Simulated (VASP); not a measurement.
# H4BrN (P-43m) in VASP: single point with r2SCAN

Aim: the single point of H4BrN with r2SCAN.

Program: VASP 6.6.1. These are calculated values, not measurements. Logs are shortened: lines on timing, memory, paths and dates and some standing lists are left out, and cuts for length are marked.

## 1. Starting point

Symmetry: P-43m, No. 215, cubic system. The conventional cell has a = 4.014 Å, b = 4.014 Å, c = 4.014 Å, α = 90.00°, β = 90.00°, γ = 90.00°. Around N (site symmetry -43m) lie 4 H at 1.03 Å. Br (site symmetry -43m) has 4 H at 2.45 Å as nearest neighbours. Around H (site symmetry 3m) lie 1 N at 1.03 Å.

## 2. Single point, r2SCAN

POSCAR reads:

```
H4BrN
1.0
    4.0144680000      0.0000000000      0.0000000000
    0.0000000000      4.0144680000      0.0000000000
    0.0000000000      0.0000000000      4.0144680000
N Br H
1 1 4
Direct
    0.0000000000      0.0000000000      0.0000000000
    0.5000000000      0.5000000000      0.5000000000
    0.1480000000      0.1480000000      0.1480000000
    0.1480000000      0.8520000000      0.8520000000
    0.8520000000      0.8520000000      0.1480000000
    0.8520000000      0.1480000000      0.8520000000
```

INCAR.step1 reads:

```
SYSTEM = H4BrN
  PREC = Accurate
  ENCUT = 520
  ISMEAR = -1
  SIGMA = 0.1
  LREAL = .False.
  LASPH = .True.
  NELM = 60
  NBANDS = 17
  GGA = PE
  ALGO = Normal
  EDIFF = 1E-4
  LWAVE = .True.
  LCHARG = .False.
```

INCAR.step2 reads:

```
SYSTEM = H4BrN
  PREC = Accurate
  ENCUT = 520
  EDIFF = 1E-6
  ISMEAR = -1
  SIGMA = 0.1
  LREAL = .False.
  LASPH = .True.
  NELM = 60
  ALGO = Normal
  ISIF = 2
  LWAVE = .False.
  LCHARG = .False.
  METAGGA = R2SCAN
  LMIXTAU = .True.
  NBANDS = 17
  ISTART = 1
```

KPOINTS reads:

```
Automatic mesh
0
Gamma
  6 6 6
  0 0 0
```

Potentials or basis: VASP PAW PBE potentials, release 64 (N, Br, H).

Launch:

```sh
$ cat potpaw_PBE.64/N/POTCAR potpaw_PBE.64/Br/POTCAR potpaw_PBE.64/H/POTCAR > POTCAR
$ cp INCAR.step1 INCAR
$ mpirun -np 1 vasp_std > vasp.out
$ cp INCAR.step2 INCAR
$ mpirun -np 1 vasp_std > vasp.out
```

OUTCAR:

```text
SYSTEM = H4BrN
   PREC = Accurate
   ENCUT = 520
   EDIFF = 1E-6
   ISMEAR = -1
   LREAL = .False.
   LASPH = .True.
   NELM = 60
   ISIF = 2
   METAGGA = R2SCAN
   ISTART = 1

 ion  position               nearest neighbor table
   1  0.000  0.000  0.000-   3 1.03   4 1.03   5 1.03   6 1.03
   2  0.500  0.500  0.500-
   3  0.148  0.148  0.148-   1 1.03
   4  0.148  0.852  0.852-   1 1.03
   5  0.852  0.852  0.148-   1 1.03
   6  0.852  0.148  0.852-   1 1.03

  LATTYP: Found a simple cubic cell.
 ALAT       =     4.0144680000

  Lattice vectors:

 A1 = (   4.0144680000,   0.0000000000,   0.0000000000)
 A2 = (   0.0000000000,   4.0144680000,   0.0000000000)
 A3 = (   0.0000000000,   0.0000000000,   4.0144680000)

Analysis of symmetry for initial positions (statically):
=====================================================================
 Subroutine PRICEL returns:
 Original cell was already a primitive cell.

 Routine SETGRP: Setting up the symmetry group for a
 simple cubic supercell.

 Subroutine GETGRP returns: Found 24 space group operations
 (whereof 24 operations were pure point group operations)
 out of a pool of 48 trial point group operations.

The static configuration has the point symmetry T_d .

Analysis of symmetry for dynamics (positions and initial velocities):
=====================================================================
 Subroutine PRICEL returns:
 Original cell was already a primitive cell.

 Routine SETGRP: Setting up the symmetry group for a
 simple cubic supercell.

 Subroutine GETGRP returns: Found 24 space group operations
 (whereof 24 operations were pure point group operations)
 out of a pool of 48 trial point group operations.

The dynamic configuration has the point symmetry T_d .

 Subroutine INISYM returns: Found 24 space group operations
 (whereof 24 operations are pure point group operations),
 and found     1 'primitive' translations

----------------------------------------------------------------------------------------

                                     Primitive cell

  volume of cell :      64.6970

  direct lattice vectors                    reciprocal lattice vectors
     4.014468000  0.000000000  0.000000000     0.249099009  0.000000000  0.000000000
     0.000000000  4.014468000  0.000000000     0.000000000  0.249099009  0.000000000
     0.000000000  0.000000000  4.014468000     0.000000000  0.000000000  0.249099009

  length of vectors
     4.014468000  4.014468000  4.014468000     0.249099009  0.249099009  0.249099009

  position of ions in fractional coordinates (direct lattice)
     0.000000000  0.000000000  0.000000000
     0.500000000  0.500000000  0.500000000
     0.148000000  0.148000000  0.148000000
     0.148000000  0.852000000  0.852000000
     0.852000000  0.852000000  0.148000000
     0.852000000  0.148000000  0.852000000

  ion indices of the primitive-cell ions
   primitive index   ion index
                 1           1
                 2           2
                 3           3
                 4           4
                 5           5
                 6           6

----------------------------------------------------------------------------------------

 KPOINTS: Automatic mesh

Automatic generation of k-mesh.
 Grid dimensions read from file:
 generate k-points for:    6    6    6

 Generating k-lattice:

  Cartesian coordinates                     Fractional coordinates (reciprocal lattice)
     0.041516501  0.000000000  0.000000000     0.166666667  0.000000000  0.000000000
     0.000000000  0.041516501  0.000000000     0.000000000  0.166666667  0.000000000
     0.000000000  0.000000000  0.041516501     0.000000000  0.000000000  0.166666667

  Length of vectors
     0.041516501  0.041516501  0.041516501

  Shift w.r.t. Gamma in fractional coordinates (k-lattice)
     0.000000000  0.000000000  0.000000000

 Subroutine IBZKPT returns following result:
 ===========================================

 Found     20 irreducible k-points:

 Following reciprocal coordinates:
            Coordinates               Weight
  0.000000  0.000000  0.000000      1.000000
  0.166667  0.000000  0.000000      6.000000
  0.333333  0.000000  0.000000      6.000000
  0.500000  0.000000  0.000000      3.000000
  0.166667  0.166667  0.000000     12.000000
  0.333333  0.166667  0.000000     24.000000
[... 12 lines left out ...]
  0.500000  0.500000  0.333333      6.000000
  0.500000  0.500000  0.500000      1.000000
   k-points           NKPTS =     20   k-points in BZ     NKDIM =     20   number of bands    NBANDS=     17
   number of dos      NEDOS =    301   number of ions     NIONS =      6
   total plane-waves  NPLWV =  27000
   dimension x,y,z NGX =    30 NGY =   30 NGZ =   30
   dimension x,y,z NGXF=    60 NGYF=   60 NGZF=   60
   ions per type =               1   1   4
   NGX,Y,Z   is equivalent  to a cutoff of  12.42, 12.42, 12.42 a.u.
   NGXF,Y,Z  is equivalent  to a cutoff of  24.85, 24.85, 24.85 a.u.
 SYSTEM =  H4BrN
   PREC   = accura    normal or accurate (medium, high low for compatibility)
   ISTART =      1    job   : 0-new  1-cont  2-samecut
   ICHARG =      0    charge: 1-file 2-atom 10-const
   ISPIN  =      1    spin polarized calculation?
   LNONCOLLINEAR =      F non collinear calculations
   LSORBIT =      F    spin-orbit coupling
   LASPH  =      T    aspherical Exc in radial PAW
   ENCUT  =  520.0 eV  38.22 Ry    6.18 a.u.   7.46  7.46  7.46*2*pi/ulx,y,z
   NELM   =     60;   NELMIN=  2; NELMDL=  0     # of ELM steps
   EDIFF  = 0.1E-05   stopping-criterion for ELM
   LREAL  =      F    real-space projection
   EDIFFG = 0.1E-04   stopping-criterion for IOM
   NSW    =      0    number of steps for IOM
   IBRION =     -1    ionic relax: 0-MD 1-quasi-New 2-CG
   NFREE  =      0    steps in history (QN), initial steepest desc. (CG)
   ISIF   =      2    stress and relaxation
   ISYM   =      2    0-nonsym 1-usesym 2-fastsym
   POTIM  = 0.5000    time-step for ionic-motion
   TEBEG  =    0.0;   TEEND  =   0.0 temperature during run
   PSTRESS=    0.0 pullay stress
   NELECT =      16.0000    total number of electrons
   NUPDOWN=      -1.0000    fix difference up-down
   EMIN   =  10.00;   EMAX   =-10.00  energy-range for DOS
   EFERMI =   0.00;   METHOD = LEGACY
   ISMEAR =    -1;   SIGMA  =   0.10  broadening in eV -4-tet -1-fermi 0-gaus
   EFERMI_NEDOS =   21; number of points for ismear=-14 and -15
   IALGO  =     38    algorithm
   IMIX   =      4    mixing-type and parameters
     AMIX     =   0.40;   BMIX     =  1.00
     AMIX_MAG =   1.60;   BMIX_MAG =  1.00
  volume/ion in A,a.u.               =      10.78        72.77
  Fermi-wavevector in a.u.,A,eV,Ry     =   1.027591  1.941865 14.366971  1.055943
  Thomas-Fermi vector in A             =   2.161543
   LORBIT       =      0    0 simple, 1 ext, 2 COOP (PROOUT), +10 PAW based schemes
   METAGGA = R2SCAN    functional components
   LHFCALC =     F    Hartree Fock is set to
   AEXX    =    0.0000 exact exchange contribution
   IVDW    =     0    specifies the selected vdW correction
   LEPSILON=     F    determine dielectric tensor
   LRPA    =     F    only Hartree local field effects (RPA)
 non-spin polarized calculation
  energy-cutoff  :      520.00
  volume of cell :       64.70
 maximum number of plane-waves:      1775
 NGX is ok and might be reduce to    30
   NGX = 15   NGY = 15   NGZ = 15

 number of electron      15.9999988 magnetization

 Free energy of the ion-electron system (eV)
  ---------------------------------------------------
  ext. energy  EPLUGINS =         0.00000000
  ---------------------------------------------------
  free energy    TOTEN  =       -39.70581708 eV

  energy without entropy =      -39.70581708  energy(sigma->0) =      -39.70581708

 E-fermi :   1.4921     XC(G=0):  -8.6166

 val. band max:       -0.7730866051   @ k =   0.5000   0.5000   0.0000
 cond. band min:       4.0067814446   @ k =   0.0000   0.0000   0.0000
 fundamental gap:      4.7798680498
 Fermi energy:         1.4920673666

 k-point     1 :       0.0000    0.0000    0.0000
  band No.  band energies     occupation
      1     -20.1566      2.00000
      2     -13.8817      2.00000
      3      -8.6146      2.00000
      4      -8.6146      2.00000
      5      -8.6146      2.00000
      6      -0.8552      2.00000
[... 9 lines left out ...]
     16      14.8348      0.00000
     17      14.8348      0.00000

 k-point     2 :       0.1667    0.0000    0.0000
  band No.  band energies     occupation
      1     -20.1388      2.00000
      2     -13.8904      2.00000
      3      -8.6314      2.00000
      4      -8.5955      2.00000
      5      -8.5955      2.00000
      6      -1.4027      2.00000
[... 9 lines left out ...]
     16      13.7976      0.00000
     17      13.7976      0.00000

 k-point     3 :       0.3333    0.0000    0.0000
  band No.  band energies     occupation
      1     -20.1024      2.00000
      2     -13.9102      2.00000
      3      -8.6522      2.00000
      4      -8.5563      2.00000
      5      -8.5563      2.00000
      6      -2.2564      2.00000
[... 9 lines left out ...]
     16      12.4822      0.00000
     17      12.4822      0.00000

 k-point     4 :       0.5000    0.0000    0.0000
  band No.  band energies     occupation
      1     -20.0839      2.00000
      2     -13.9214      2.00000
      3      -8.6563      2.00000
      4      -8.5366      2.00000
      5      -8.5365      2.00000
      6      -2.6168      2.00000
[... 9 lines left out ...]
     16      11.9326      0.00000
     17      11.9326      0.00000
[... 263 lines left out ...]
      1     -20.0149      2.00000
      2     -13.6364      2.00000
      3      -8.8735      2.00000
      4      -8.7760      2.00000
      5      -8.7555      2.00000
      6      -2.0783      2.00000
[... 9 lines left out ...]
     16      14.2113      0.00000
     17      16.1453      0.00000

 k-point    19 :       0.5000    0.5000    0.3333
  band No.  band energies     occupation
      1     -20.0040      2.00000
      2     -13.5913      2.00000
      3      -8.8645      2.00000
      4      -8.8644      2.00000
      5      -8.7331      2.00000
      6      -2.1018      2.00000
[... 9 lines left out ...]
     16      15.3566      0.00000
     17      17.2120      0.00000

 k-point    20 :       0.5000    0.5000    0.5000
  band No.  band energies     occupation
      1     -19.9934      2.00000
      2     -13.5503      2.00000
      3      -8.8265      2.00000
      4      -8.8265      2.00000
      5      -8.8265      2.00000
      6      -2.1962      2.00000
[... 9 lines left out ...]
     16      17.3536      0.00000
     17      17.3627      0.00000

------------------------ aborting loop because EDIFF is reached ----------------------------------------

  FORCE on cell =-STRESS in cart. coord.  units (eV):
  Direction    XX          YY          ZZ          XY          YZ          ZX
  --------------------------------------------------------------------------------------
  -------------------------------------------------------------------------------------
  Total        0.1895572      0.1895572      0.1895572     -0.0000000     -0.0000000     -0.0000000
  in kB        4.6942570      4.6942570      4.6942570     -0.0000000     -0.0000000     -0.0000000
  external PRESSURE =       4.6942570 kB  Pullay stress =       0.0000000 kB

 VOLUME and BASIS-vectors are now :
 -----------------------------------------------------------------------------
  energy-cutoff  :      520.00
  volume of cell :       64.70
      direct lattice vectors                 reciprocal lattice vectors
     4.014468000  0.000000000  0.000000000     0.249099009  0.000000000  0.000000000
     0.000000000  4.014468000  0.000000000     0.000000000  0.249099009  0.000000000
     0.000000000  0.000000000  4.014468000     0.000000000  0.000000000  0.249099009

 POSITION                                       TOTAL-FORCE (eV/Angst)
 -----------------------------------------------------------------------------------
      0.00000      0.00000      0.00000         0.000000     -0.000000      0.000000
      2.00723      2.00723      2.00723         0.000000      0.000000      0.000000
      0.59414      0.59414      0.59414         0.090445      0.090445      0.090445
      0.59414      3.42033      3.42033         0.090445     -0.090445     -0.090445
      3.42033      3.42033      0.59414        -0.090445     -0.090445      0.090445
      3.42033      0.59414      3.42033        -0.090445      0.090445     -0.090445
 -----------------------------------------------------------------------------------
    total drift:                               -0.000000     -0.000000      0.000000

  FREE ENERGIE OF THE ION-ELECTRON SYSTEM (eV)
  ---------------------------------------------------
  free  energy   TOTEN  =       -39.7058170822 eV

  energy  without entropy=      -39.7058170821  energy(sigma->0) =      -39.70581708
```

Wall time 55 s (1 thread of Intel Xeon Platinum 8488C (Sapphire Rapids), shared host); peak memory 0.18 GiB.

What came out:

| Property | Result |
| --- | --- |
| Free energy | -39.7058 eV |
| Pressure | 0.5 GPa |
| Largest force | 0.157 eV/Å |
| Band gap on the k mesh | 4.78 eV, indirect (least direct gap 4.86 eV) |

Forces on the atoms (eV/Å):
```
N    0.000  0.000  0.000
Br   0.000  0.000  0.000
H    0.090  0.090  0.090
H    0.090 -0.090 -0.090
H   -0.090 -0.090  0.090
H   -0.090  0.090 -0.090
```

Caveat: the PAW data sets were made with another functional, which shifts forces and pressure a little.
